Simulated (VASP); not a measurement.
# K2LiAlF6 (Fm-3m) in VASP: single point with r2SCAN

Aim: the single point of K2LiAlF6 with r2SCAN.

All numbers are computed with VASP 6.6.1; they aren't measurements. Logs are shortened: lines on timing, memory, paths and dates and some standing lists are left out, and cuts for length are marked.

## (1) The cell of the first run

The structure is cubic, space group Fm-3m (No. 225). The conventional cell has a = 7.893 Å, b = 7.893 Å, c = 7.893 Å, α = 90.00°, β = 90.00°, γ = 90.00°. Within 3.7 Å of K (site symmetry -43m) lie 12 F at 2.79 Å and 4 Li at 3.42 Å and 4 Al at 3.42 Å. Within 2.8 Å of Li (site symmetry m-3m) lie 6 F at 2.12 Å. Within 2.4 Å of Al (site symmetry m-3m) lie 6 F at 1.82 Å. Within 2.4 Å of F (site symmetry 4mm) lie 1 Al at 1.82 Å and 1 Li at 2.12 Å.

## (2) Single point, r2SCAN

The input, POSCAR:

```
K2LiAlF6
1.0
    0.0000000000      3.9462620000      3.9462620000
    3.9462620000      0.0000000000      3.9462620000
    3.9462620000      3.9462620000      0.0000000000
K Li Al F
2 1 1 6
Direct
    0.2500000000      0.2500000000      0.2500000000
    0.7500000000      0.7500000000      0.7500000000
    0.5000000000      0.5000000000      0.5000000000
    0.0000000000      0.0000000000      0.0000000000
    0.7689000000      0.2311000000      0.2311000000
    0.2311000000      0.7689000000      0.2311000000
    0.2311000000      0.7689000000      0.7689000000
    0.7689000000      0.2311000000      0.7689000000
    0.2311000000      0.2311000000      0.7689000000
    0.7689000000      0.7689000000      0.2311000000
```

The input, INCAR.step1:

```
ALGO = Normal
EDIFF = 1E-4
ENCUT = 520
GGA = PE
ISMEAR = 0
ISYM = 0
LASPH = T
LCHARG = F
LREAL = F
LWAVE = T
NBANDS = 44
NELM = 100
PREC = Accurate
SIGMA = 0.0159
```

The input, INCAR.step2:

```
ALGO = Normal
EDIFF = 1E-7
ENCUT = 520
ISIF = 2
ISMEAR = 0
ISTART = 1
ISYM = 0
LASPH = T
LCHARG = T
LELF = T
LMIXTAU = T
LREAL = F
LVHAR = T
LWAVE = F
METAGGA = R2SCAN
NBANDS = 44
NELM = 100
PREC = Accurate
SIGMA = 0.0159
```

The input, KPOINTS:

```
k-points
0
Gamma
  4 4 4
```

Potentials or basis: VASP PAW PBE potentials, release 64 (K_sv, Li_sv, Al, F).

Launch:

```
$ cat potpaw_PBE.64/K_sv/POTCAR potpaw_PBE.64/Li_sv/POTCAR potpaw_PBE.64/Al/POTCAR potpaw_PBE.64/F/POTCAR > POTCAR
$ cp INCAR.step1 INCAR
$ mpirun -np 1 vasp_std > vasp.out
$ cp INCAR.step2 INCAR
$ mpirun -np 1 vasp_std > vasp.out
```

OUTCAR:

```text
EDIFF = 1E-7
   ENCUT = 520
   ISIF = 2
   ISMEAR = 0
   ISTART = 1
   ISYM = 0
   LASPH = T
   LREAL = F
   METAGGA = R2SCAN
   NELM = 100
   PREC = Accurate

 ion  position               nearest neighbor table
   1  0.250  0.250  0.250-   5 2.79   8 2.79  10 2.79   6 2.79   7 2.79  10 2.79   7 2.79   8 2.79
                             9 2.79   5 2.79   6 2.79   9 2.79   4 3.42   4 3.42   4 3.42   4 3.42
   2  0.750  0.750  0.750-   7 2.79   8 2.79  10 2.79   5 2.79   6 2.79  10 2.79   5 2.79   8 2.79
                             9 2.79   6 2.79   7 2.79   9 2.79   4 3.42   4 3.42   4 3.42   4 3.42
   3  0.500  0.500  0.500-   5 2.12   6 2.12   7 2.12   8 2.12   9 2.12  10 2.12
   4  0.000  0.000  0.000-   5 1.82   6 1.82   7 1.82   8 1.82   9 1.82  10 1.82   2 3.42   2 3.42
                             1 3.42   2 3.42   2 3.42   1 3.42   1 3.42   1 3.42
   5  0.769  0.231  0.231-   4 1.82   3 2.12   1 2.79   2 2.79   2 2.79   1 2.79
   6  0.231  0.769  0.231-   4 1.82   3 2.12   1 2.79   2 2.79   2 2.79   1 2.79
   7  0.231  0.769  0.769-   4 1.82   3 2.12   2 2.79   2 2.79   1 2.79   1 2.79
   8  0.769  0.231  0.769-   4 1.82   3 2.12   2 2.79   2 2.79   1 2.79   1 2.79
   9  0.231  0.231  0.769-   4 1.82   3 2.12   1 2.79   2 2.79   2 2.79   1 2.79
  10  0.769  0.769  0.231-   4 1.82   3 2.12   2 2.79   2 2.79   1 2.79   1 2.79

IMPORTANT INFORMATION: All symmetrisations will be switched off!
NOSYMM: (Re-)initialisation of all symmetry stuff for point group C_1.

----------------------------------------------------------------------------------------

                                     Primitive cell

  volume of cell :     122.9101

  direct lattice vectors                    reciprocal lattice vectors
     0.000000000  3.946262000  3.946262000    -0.126702180  0.126702180  0.126702180
     3.946262000  0.000000000  3.946262000     0.126702180 -0.126702180  0.126702180
     3.946262000  3.946262000  0.000000000     0.126702180  0.126702180 -0.126702180

  length of vectors
     5.580857241  5.580857241  5.580857241     0.219454614  0.219454614  0.219454614

  position of ions in fractional coordinates (direct lattice)
     0.250000000  0.250000000  0.250000000
     0.750000000  0.750000000  0.750000000
     0.500000000  0.500000000  0.500000000
     0.000000000  0.000000000  0.000000000
     0.768900000  0.231100000  0.231100000
     0.231100000  0.768900000  0.231100000
     0.231100000  0.768900000  0.768900000
     0.768900000  0.231100000  0.768900000
     0.231100000  0.231100000  0.768900000
     0.768900000  0.768900000  0.231100000

  ion indices of the primitive-cell ions
   primitive index   ion index
                 1           1
                 2           2
                 3           3
                 4           4
                 5           5
                 6           6
                 7           7
                 8           8
                 9           9
                10          10

----------------------------------------------------------------------------------------

 KPOINTS: k-points

Automatic generation of k-mesh.
 Grid dimensions read from file:
 generate k-points for:    4    4    4

 Generating k-lattice:

  Cartesian coordinates                     Fractional coordinates (reciprocal lattice)
    -0.031675545  0.031675545  0.031675545     0.250000000  0.000000000  0.000000000
     0.031675545 -0.031675545  0.031675545     0.000000000  0.250000000  0.000000000
     0.031675545  0.031675545 -0.031675545     0.000000000  0.000000000  0.250000000

  Length of vectors
     0.054863653  0.054863653  0.054863653

  Shift w.r.t. Gamma in fractional coordinates (k-lattice)
     0.000000000  0.000000000  0.000000000

 Subroutine IBZKPT returns following result:
 ===========================================

 Found     36 irreducible k-points:

 Following reciprocal coordinates:
            Coordinates               Weight
  0.000000  0.000000  0.000000      1.000000
  0.250000  0.000000  0.000000      2.000000
  0.000000  0.250000  0.000000      2.000000
  0.000000  0.000000  0.250000      2.000000
  0.250000  0.250000  0.250000      2.000000
  0.500000  0.000000  0.000000      1.000000
[... 16 lines left out ...]
  0.250000  0.500000  0.500000      2.000000
  0.500000  0.000000  0.250000      2.000000
 [... further k-points ...]
   k-points           NKPTS =     36   k-points in BZ     NKDIM =     36   number of bands    NBANDS=     44
   number of dos      NEDOS =    301   number of ions     NIONS =     10
   total plane-waves  NPLWV =  74088
   dimension x,y,z NGX =    42 NGY =   42 NGZ =   42
   dimension x,y,z NGXF=    84 NGYF=   84 NGZF=   84
   ions per type =               2   1   1   6
   NGX,Y,Z   is equivalent  to a cutoff of  12.51, 12.51, 12.51 a.u.
   NGXF,Y,Z  is equivalent  to a cutoff of  25.02, 25.02, 25.02 a.u.
 SYSTEM =  unknown system
   PREC   = accura    normal or accurate (medium, high low for compatibility)
   ISTART =      1    job   : 0-new  1-cont  2-samecut
   ICHARG =      0    charge: 1-file 2-atom 10-const
   ISPIN  =      1    spin polarized calculation?
   LNONCOLLINEAR =      F non collinear calculations
   LSORBIT =      F    spin-orbit coupling
   LASPH  =      T    aspherical Exc in radial PAW
   ENCUT  =  520.0 eV  38.22 Ry    6.18 a.u.  10.38 10.38 10.38*2*pi/ulx,y,z
   NELM   =    100;   NELMIN=  2; NELMDL=  0     # of ELM steps
   EDIFF  = 0.1E-06   stopping-criterion for ELM
   LREAL  =      F    real-space projection
   EDIFFG = 0.1E-05   stopping-criterion for IOM
   NSW    =      0    number of steps for IOM
   IBRION =     -1    ionic relax: 0-MD 1-quasi-New 2-CG
   NFREE  =      0    steps in history (QN), initial steepest desc. (CG)
   ISIF   =      2    stress and relaxation
   ISYM   =      0    0-nonsym 1-usesym 2-fastsym
   POTIM  = 0.5000    time-step for ionic-motion
   TEBEG  =    0.0;   TEEND  =   0.0 temperature during run
   PSTRESS=    0.0 pullay stress
   NELECT =      66.0000    total number of electrons
   NUPDOWN=      -1.0000    fix difference up-down
   EMIN   =  10.00;   EMAX   =-10.00  energy-range for DOS
   EFERMI =   0.00;   METHOD = LEGACY
   ISMEAR =     0;   SIGMA  =   0.02  broadening in eV -4-tet -1-fermi 0-gaus
   EFERMI_NEDOS =   21; number of points for ismear=-14 and -15
   IALGO  =     38    algorithm
   IMIX   =      4    mixing-type and parameters
     AMIX     =   0.40;   BMIX     =  1.00
     AMIX_MAG =   1.60;   BMIX_MAG =  1.00
  volume/ion in A,a.u.               =      12.29        82.94
  Fermi-wavevector in a.u.,A,eV,Ry     =   1.330639  2.514543 24.090475  1.770600
  Thomas-Fermi vector in A             =   2.459711
   LORBIT       =      0    0 simple, 1 ext, 2 COOP (PROOUT), +10 PAW based schemes
   METAGGA = R2SCAN    functional components
   LHFCALC =     F    Hartree Fock is set to
   AEXX    =    0.0000 exact exchange contribution
   IVDW    =     0    specifies the selected vdW correction
   LEPSILON=     F    determine dielectric tensor
   LRPA    =     F    only Hartree local field effects (RPA)
 non-spin polarized calculation
 Gauss-broadening in eV      SIGMA  =   0.02
  energy-cutoff  :      520.00
  volume of cell :      122.91
 maximum number of plane-waves:      3329
 NGX is ok and might be reduce to    42
   NGX = 21   NGY = 21   NGZ = 21

 number of electron      65.9999970 magnetization

 Free energy of the ion-electron system (eV)
  ---------------------------------------------------
  ext. energy  EPLUGINS =         0.00000000
  ---------------------------------------------------
  free energy    TOTEN  =       -74.73257805 eV

  energy without entropy =      -74.73257805  energy(sigma->0) =      -74.73257805

 E-fermi :  -1.8479     XC(G=0): -10.1452

 val. band max:       -1.9828568407   @ k =   0.0000   0.0000   0.0000
 cond. band min:       6.7085282078   @ k =   0.0000   0.0000   0.0000
 fundamental gap:      8.6913850485
 Fermi energy:        -1.8478827381

 k-point     1 :       0.0000    0.0000    0.0000
  band No.  band energies     occupation
      1     -44.7163      2.00000
      2     -28.4399      2.00000
      3     -28.3649      2.00000
      4     -23.7181      2.00000
      5     -23.0721      2.00000
      6     -23.0721      2.00000
[... 36 lines left out ...]
     43      12.9133      0.00000
     44      13.2728      0.00000

 k-point     2 :       0.2500    0.0000    0.0000
  band No.  band energies     occupation
      1     -44.7163      2.00000
      2     -28.4250      2.00000
      3     -28.3720      2.00000
      4     -23.7028      2.00000
      5     -23.1210      2.00000
      6     -23.0512      2.00000
[... 36 lines left out ...]
     43      12.4095      0.00000
     44      12.4106      0.00000

 k-point     3 :       0.0000    0.2500    0.0000
  band No.  band energies     occupation
      1     -44.7163      2.00000
      2     -28.4250      2.00000
      3     -28.3720      2.00000
      4     -23.7028      2.00000
      5     -23.1210      2.00000
      6     -23.0512      2.00000
[... 36 lines left out ...]
     43      12.4095      0.00000
     44      12.4187      0.00000

 k-point     4 :       0.0000    0.0000    0.2500
  band No.  band energies     occupation
      1     -44.7163      2.00000
      2     -28.4250      2.00000
      3     -28.3720      2.00000
      4     -23.7028      2.00000
      5     -23.1210      2.00000
      6     -23.0512      2.00000
[... 882 lines left out ...]
     43      12.1083      0.00000
     44      12.2189      0.00000

 k-point    23 :       0.2500    0.5000    0.5000
  band No.  band energies     occupation
      1     -44.7162      2.00000
      2     -28.4019      2.00000
      3     -28.3845      2.00000
      4     -23.6764      2.00000
      5     -23.1381      2.00000
      6     -23.0618      2.00000
[... 36 lines left out ...]
     43      12.1084      0.00000
     44      12.2189      0.00000

 k-point    24 :       0.5000    0.0000    0.2500
  band No.  band energies     occupation
      1     -44.7162      2.00000
      2     -28.4019      2.00000
      3     -28.3845      2.00000
      4     -23.6764      2.00000
      5     -23.1381      2.00000
      6     -23.0618      2.00000
[... 36 lines left out ...]
     43      12.1084      0.00000
     44      12.2195      0.00000

 [... further k-points ...]

------------------------ aborting loop because EDIFF is reached ----------------------------------------

  FORCE on cell =-STRESS in cart. coord.  units (eV):
  Direction    XX          YY          ZZ          XY          YZ          ZX
  --------------------------------------------------------------------------------------
  -------------------------------------------------------------------------------------
  Total       -1.3338300     -1.3338291     -1.3338303     -0.0021872     -0.0021872     -0.0021874
  in kB      -17.3869472    -17.3869352    -17.3869504     -0.0285109     -0.0285108     -0.0285135
  external PRESSURE =     -17.3869443 kB  Pullay stress =       0.0000000 kB

 VOLUME and BASIS-vectors are now :
 -----------------------------------------------------------------------------
  energy-cutoff  :      520.00
  volume of cell :      122.91
      direct lattice vectors                 reciprocal lattice vectors
     0.000000000  3.946262000  3.946262000    -0.126702180  0.126702180  0.126702180
     3.946262000  0.000000000  3.946262000     0.126702180 -0.126702180  0.126702180
     3.946262000  3.946262000  0.000000000     0.126702180  0.126702180 -0.126702180

 POSITION                                       TOTAL-FORCE (eV/Angst)
 -----------------------------------------------------------------------------------
      1.97313      1.97313      1.97313         0.000026      0.000026      0.000026
      5.91939      5.91939      5.91939        -0.000026     -0.000026     -0.000027
      3.94626      3.94626      3.94626         0.000000     -0.000001      0.000002
      0.00000      0.00000      0.00000        -0.000000      0.000000     -0.000000
      1.82396      3.94626      3.94626         0.062901      0.000112      0.000112
      3.94626      1.82396      3.94626         0.000112      0.062901      0.000112
      6.06856      3.94626      3.94626        -0.062901     -0.000111     -0.000112
      3.94626      6.06856      3.94626        -0.000112     -0.062901     -0.000112
      3.94626      3.94626      1.82396         0.000112      0.000112      0.062902
      3.94626      3.94626      6.06856        -0.000112     -0.000111     -0.062901
 -----------------------------------------------------------------------------------
    total drift:                                0.000001     -0.000003      0.000004

  FREE ENERGIE OF THE ION-ELECTRON SYSTEM (eV)
  ---------------------------------------------------
  free  energy   TOTEN  =       -74.7325780505 eV

  energy  without entropy=      -74.7325780505  energy(sigma->0) =      -74.73257805
```

Run time: 27 min. Hardware: 1 thread of Oxide Virtual Turin-like, shared host; peak memory 0.34 GiB.

Results:

* Free energy: -74.7326 eV
* Largest force: 0.063 eV/Å
* Band gap on the k mesh: 8.69 eV

Forces on the atoms (eV/Å):
```
K    0.000  0.000  0.000
K    0.000  0.000  0.000
Li   0.000  0.000  0.000
Al   0.000  0.000  0.000
F    0.063  0.000  0.000
F    0.000  0.063  0.000
F   -0.063  0.000  0.000
F    0.000 -0.063  0.000
F    0.000  0.000  0.063
F    0.000  0.000 -0.063
```

Caveat: the cutoff is under 1.25 times the usual one of these potentials, so pressure, stress and relaxed cells hold a basis-set (Pulay) error; the PAW data sets were made with another functional, which shifts forces and pressure a little. r2SCAN opens gaps a little over a GGA but as a rule still falls short of measured ones.
